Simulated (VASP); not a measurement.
# LuAgO2 (R-3m) in VASP: a series of runs, part 2 of 2

VASP 6.6.1.

### Step 3. Single point, r2SCAN

POSCAR

```
LuAgO2
1.0
    1.6774931414      0.9685011167      6.2020889897
   -1.6774931414      0.9685011167      6.2020889897
    0.0000000000     -1.9370022335      6.2020889897
Lu Ag O
1 1 2
Direct
    0.5000000000      0.5000000000      0.5000000000
    0.0000000000      0.0000000000      0.0000000000
    0.8898668376      0.8898668376      0.8898668376
    0.1101331624      0.1101331624      0.1101331624
```

INCAR.step1

```
PREC     = Accurate       # precision mode
ENCUT    = 520            # plane-wave cutoff, eV
ISMEAR   = 0              # smearing method
SIGMA    = 0.01           # smearing width, eV
LREAL    = F              # projectors in reciprocal space
LASPH    = T              # aspherical terms in the spheres
NELM     = 80             # most SCF steps
NBANDS   = 32             # bands
GGA      = PE             # functional
ALGO     = Normal         # electronic algorithm
EDIFF    = 1E-4           # SCF threshold, eV
LWAVE    = T              # write WAVECAR
LCHARG   = F              # write CHGCAR
```

INCAR.step2

```
PREC     = Accurate       # precision mode
ENCUT    = 520            # plane-wave cutoff, eV
EDIFF    = 1E-7           # SCF threshold, eV
ISMEAR   = 0              # smearing method
SIGMA    = 0.01           # smearing width, eV
LREAL    = F              # projectors in reciprocal space
LASPH    = T              # aspherical terms in the spheres
NELM     = 80             # most SCF steps
ALGO     = Normal         # electronic algorithm
ISIF     = 2              # what is computed and relaxed
LWAVE    = F              # write WAVECAR
LCHARG   = F              # write CHGCAR
METAGGA  = R2SCAN         # meta-GGA
LMIXTAU  = T            
NBANDS   = 32             # bands
ISTART   = 1
```

KPOINTS

```
regular mesh
0
Gamma
  8 8 8
```

Potentials or basis: VASP PAW PBE potentials, release 64 (Lu, Ag, O).

Started as:

```console
> cat potpaw_PBE.64/Lu/POTCAR potpaw_PBE.64/Ag/POTCAR potpaw_PBE.64/O/POTCAR > POTCAR
> cp INCAR.step1 INCAR
> mpirun -np 1 vasp_std > vasp.out
> cp INCAR.step2 INCAR
> mpirun -np 1 vasp_std > vasp.out
```

OUTCAR:

```text
PREC = Accurate
   ENCUT = 520
   EDIFF = 1E-7
   ISMEAR = 0
   LREAL = F
   LASPH = T
   NELM = 80
   ISIF = 2
   METAGGA = R2SCAN
   ISTART = 1

 ion  position               nearest neighbor table
   1  0.500  0.500  0.500-   4 2.20   3 2.20   4 2.20   4 2.20   3 2.20   3 2.20   2 3.66   2 3.66
                             2 3.66   2 3.66   2 3.66   2 3.66
   2  0.000  0.000  0.000-   3 2.05   4 2.05   1 3.66   1 3.66   1 3.66   1 3.66   1 3.66   1 3.66

   3  0.890  0.890  0.890-   2 2.05   1 2.20   1 2.20   1 2.20
   4  0.110  0.110  0.110-   2 2.05   1 2.20   1 2.20   1 2.20

  LATTYP: Found a trigonal (rhomboedric) cell.
 ALAT       =     6.4975291834
 COS(alpha) =     0.8666923648

  Lattice vectors:

 A1 = (   1.6774931414,   0.9685011167,   6.2020889897)
 A2 = (  -1.6774931414,   0.9685011167,   6.2020889897)
 A3 = (   0.0000000000,  -1.9370022335,   6.2020889897)

Analysis of symmetry for initial positions (statically):
=====================================================================
 Subroutine PRICEL returns:
 Original cell was already a primitive cell.
[... 168 lines left out ...]
  ext. energy  EPLUGINS =         0.00000000
  ---------------------------------------------------
  free energy    TOTEN  =       -81.25392242 eV

  energy without entropy =      -81.25392242  energy(sigma->0) =      -81.25392242

 E-fermi :   2.6338     XC(G=0): -11.7151

 val. band max:        2.4890836413   @ k =   0.5000   0.0000   0.0000
 cond. band min:       5.0172076689   @ k =   0.0000   0.0000   0.0000
 fundamental gap:      2.5281240276
 Fermi energy:         2.6337881711

 k-point     1 :       0.0000    0.0000    0.0000
  band No.  band energies     occupation
      1     -52.7428      2.00000
      2     -23.2350      2.00000
      3     -22.6141      2.00000
      4     -22.6141      2.00000
      5     -16.3498      2.00000
      6     -14.9212      2.00000
[... 829 lines left out ...]
     31      13.7946      0.00000
     32      13.9546      0.00000

 [... further k-points ...]
[... 5 lines left out ...]
  --------------------------------------------------------------------------------------
  -------------------------------------------------------------------------------------
  Total        1.9791695      1.9791695      1.6944589      0.0000000     -0.0000000      0.0000000
  in kB       52.4497520     52.4497520     44.9046685      0.0000000     -0.0000000      0.0000000
  external PRESSURE =      49.9347242 kB  Pullay stress =       0.0000000 kB

 VOLUME and BASIS-vectors are now :
 -----------------------------------------------------------------------------
  energy-cutoff  :      520.00
  volume of cell :       60.46
      direct lattice vectors                 reciprocal lattice vectors
     1.677493141  0.968501117  6.202088990     0.298063812  0.172087222  0.053745332
    -1.677493141  0.968501117  6.202088990    -0.298063812  0.172087222  0.053745332
     0.000000000 -1.937002233  6.202088990     0.000000000 -0.344174444  0.053745332

 POSITION                                       TOTAL-FORCE (eV/Angst)
 -----------------------------------------------------------------------------------
      0.00000     -0.00000      9.30313         0.000000      0.000000      0.000000
      0.00000      0.00000      0.00000        -0.000000      0.000000      0.000000
      0.00000     -0.00000     16.55710        -0.000000     -0.000000      0.139590
      0.00000     -0.00000      2.04917        -0.000000      0.000000     -0.139590
 -----------------------------------------------------------------------------------
    total drift:                               -0.000000     -0.000000      0.000000

  FREE ENERGIE OF THE ION-ELECTRON SYSTEM (eV)
  ---------------------------------------------------
  free  energy   TOTEN  =       -81.2539224159 eV

  energy  without entropy=      -81.2539224159  energy(sigma->0) =      -81.25392242
```

OUTCAR.step1:

```text
PREC = Accurate
   ENCUT = 520
   ISMEAR = 0
   LREAL = F
[... 1071 lines left out ...]
      0.00000     -0.00000      9.30313         0.000000     -0.000000      0.000000
      0.00000      0.00000      0.00000        -0.000000     -0.000000      0.000000
      0.00000     -0.00000     16.55710         0.000000     -0.000000      0.178583
      0.00000     -0.00000      2.04917         0.000000      0.000000     -0.178583
 -----------------------------------------------------------------------------------
    total drift:                               -0.000000     -0.000000      0.000000

  FREE ENERGIE OF THE ION-ELECTRON SYSTEM (eV)
  ---------------------------------------------------
  free  energy   TOTEN  =       -26.0723133690 eV

  energy  without entropy=      -26.0723133690  energy(sigma->0) =      -26.07231337
```

Wall time 19 min (1 thread of AMD EPYC 9R45 (Zen 5), shared host); peak memory 0.44 GiB.

Results:

- Free energy: -81.2539 eV
- Pressure: 5.0 GPa
- Largest force: 0.140 eV/Å
- Band gap on the k mesh: 2.53 eV (least direct gap 3.36 eV)

Forces on the atoms (eV/Å):
```
Lu   0.000  0.000  0.000
Ag   0.000  0.000  0.000
O    0.000  0.000  0.140
O    0.000  0.000 -0.140
```

Levels at points of the mesh, in eV from the valence-band top:
```tsv
k point	band 21	band 22	band 23	band 24	band 25	band 26	band 27	band 28
(0.00, 0.00, 0.00)	-1.88	-1.32	-0.83	-0.83	2.53	6.67	6.67	6.93
(0.50, 0.00, 0.00)	-2.15	-0.95	-0.70	0.00	3.41	5.47	6.53	8.16
(0.50, 0.50, 0.00)	-1.57	-1.44	-1.34	-0.33	3.92	5.41	6.46	7.34
(0.50, 0.50, 0.50)	-2.12	-1.81	-0.26	-0.26	4.09	4.61	6.61	6.61
```

Caveat: the cell stands under pressure; the PAW data sets were made with another functional, which shifts forces and pressure a little; spin-orbit coupling is left out, which moves the levels of the heavy elements. A k mesh can miss the band edges.

### Step 4. Single point, r2SCAN

This run uses another cell than the first one, of 15.35 Å³/atom.

POSCAR

```
LuAgO2
1.0
    1.6883226976      0.9747535639      6.2168397847
   -1.6883226976      0.9747535639      6.2168397847
    0.0000000000     -1.9495071279      6.2168397847
Lu Ag O
1 1 2
Direct
    0.5000000000      0.5000000000      0.5000000000
    0.0000000000      0.0000000000      0.0000000000
    0.8896423854      0.8896423854      0.8896423854
    0.1103576146      0.1103576146      0.1103576146
```

INCAR.step1

```
PREC     = Accurate       # precision mode
ENCUT    = 520            # plane-wave cutoff, eV
ISMEAR   = 0              # smearing method
SIGMA    = 0.01           # smearing width, eV
LREAL    = False          # projectors in reciprocal space
LASPH    = True           # aspherical terms in the spheres
NELM     = 100            # most SCF steps
NBANDS   = 32             # bands
GGA      = PE             # functional
ALGO     = Normal         # electronic algorithm
EDIFF    = 1E-4           # SCF threshold, eV
LWAVE    = True           # write WAVECAR
LCHARG   = False          # write CHGCAR
```

INCAR.step2

```
PREC     = Accurate       # precision mode
ENCUT    = 520            # plane-wave cutoff, eV
EDIFF    = 1E-7           # SCF threshold, eV
ISMEAR   = 0              # smearing method
SIGMA    = 0.01           # smearing width, eV
LREAL    = False          # projectors in reciprocal space
LASPH    = True           # aspherical terms in the spheres
NELM     = 100            # most SCF steps
ALGO     = Normal         # electronic algorithm
ISIF     = 2              # what is computed and relaxed
LWAVE    = False          # write WAVECAR
LCHARG   = False          # write CHGCAR
METAGGA  = R2SCAN         # meta-GGA
LMIXTAU  = True         
NBANDS   = 32             # bands
ISTART   = 1
```

KPOINTS is that of step 3.

Started as:

```console
> cat potpaw_PBE.64/Lu/POTCAR potpaw_PBE.64/Ag/POTCAR potpaw_PBE.64/O/POTCAR > POTCAR
> cp INCAR.step1 INCAR
> mpirun -np 1 vasp_std > vasp.out
> cp INCAR.step2 INCAR
> mpirun -np 1 vasp_std > vasp.out
```

It took 21 min on 1 thread of AMD EPYC 9R45 (Zen 5), shared host; peak memory 0.44 GiB.

The run converged. Its results:

| Property | Result |
| --- | --- |
| Free energy | -81.2781 eV |
| Pressure | 2.9 GPa |
| Largest force | 0.132 eV/Å |
| Band gap on the k mesh | 2.50 eV (least direct gap 3.32 eV) |

Forces on the atoms (eV/Å):
```
Lu   0.000  0.000  0.000
Ag   0.000  0.000  0.000
O    0.000  0.000  0.132
O    0.000  0.000 -0.132
```

Stress tensor (GPa, compression positive):
```
3.17 0.00 0.00
0.00 3.17 0.00
0.00 0.00 2.46
```

Levels at points of the mesh, in eV from the valence-band top:
| k point | band 21 | band 22 | band 23 | band 24 | band 25 | band 26 | band 27 | band 28 |
| --- | --- | --- | --- | --- | --- | --- | --- | --- |
| (0.00, 0.00, 0.00) | -1.85 | -1.33 | -0.82 | -0.82 | 2.50 | 6.67 | 6.67 | 6.91 |
| (0.50, 0.00, 0.00) | -2.14 | -0.93 | -0.69 | 0.00 | 3.43 | 5.49 | 6.45 | 8.11 |
| (0.50, 0.50, 0.00) | -1.53 | -1.43 | -1.34 | -0.32 | 3.94 | 5.45 | 6.39 | 7.27 |
| (0.50, 0.50, 0.50) | -2.13 | -1.83 | -0.25 | -0.25 | 4.05 | 4.57 | 6.61 | 6.61 |

Caveat: the PAW data sets were made with another functional, which shifts forces and pressure a little; spin-orbit coupling is left out, which moves the levels of the heavy elements.

### Step 5. Single point, r2SCAN

This run uses another cell than the first one, of 15.35 Å³/atom.

POSCAR is that of step 4.

INCAR.step1

```
SYSTEM = LuAgO2
  PREC = Accurate
  ENCUT = 520
  ISMEAR = 0
  SIGMA = 0.01
  LREAL = .False.
  LASPH = .True.
  NELM = 80
  NBANDS = 32
  GGA = PE
  ALGO = Normal
  EDIFF = 1E-4
  LWAVE = .True.
  LCHARG = .False.
```

INCAR.step2

```
SYSTEM = LuAgO2
  PREC = Accurate
  ENCUT = 520
  EDIFF = 1E-6
  ISMEAR = 0
  SIGMA = 0.01
  LREAL = .False.
  LASPH = .True.
  NELM = 80
  ALGO = Normal
  ISIF = 2
  LWAVE = .False.
  LCHARG = .True.
  METAGGA = R2SCAN
  LMIXTAU = .True.
  LELF = .True.
  LVHAR = .True.
  NBANDS = 32
  ISTART = 1
```

KPOINTS

```
Automatic mesh
0
Gamma
  8 8 8
  0 0 0
```

Started as:

```console
> cat potpaw_PBE.64/Lu/POTCAR potpaw_PBE.64/Ag/POTCAR potpaw_PBE.64/O/POTCAR > POTCAR
> cp INCAR.step1 INCAR
> mpirun -np 1 vasp_std > vasp.out
> cp INCAR.step2 INCAR
> mpirun -np 1 vasp_std > vasp.out
```

Wall time 17 min (1 thread of AMD EPYC 9R45 (Zen 5), shared host); peak memory 0.44 GiB.

The run converged. Its results:

```
Free energy            : -81.2781 eV
Pressure               : 2.9 GPa
Largest force          : 0.132 eV/Å
Band gap on the k mesh : 2.50 eV (least direct gap 3.32 eV)
```

Forces in eV/Å, atoms in the order of the input:
```
Lu   0.000  0.000  0.000
Ag   0.000  0.000  0.000
O    0.000  0.000  0.132
O    0.000  0.000 -0.132
```

Stress tensor (GPa, compression positive):
```
3.13 0.00 0.00
0.00 3.13 0.00
0.00 0.00 2.41
```

Levels at points of the mesh, in eV from the valence-band top:
```tsv
k point	band 22	band 23	band 24	band 25	band 26	band 27
(0.00, 0.00, 0.00)	-1.33	-0.82	-0.82	2.50	6.67	6.67
(0.50, 0.00, 0.00)	-0.93	-0.69	0.00	3.43	5.49	6.45
(0.50, 0.50, 0.00)	-1.43	-1.34	-0.32	3.94	5.45	6.39
(0.50, 0.50, 0.50)	-1.83	-0.25	-0.25	4.05	4.57	6.61
```

Caveat: the PAW data sets were made with another functional, which shifts forces and pressure a little; spin-orbit coupling is left out, which moves the levels of the heavy elements.
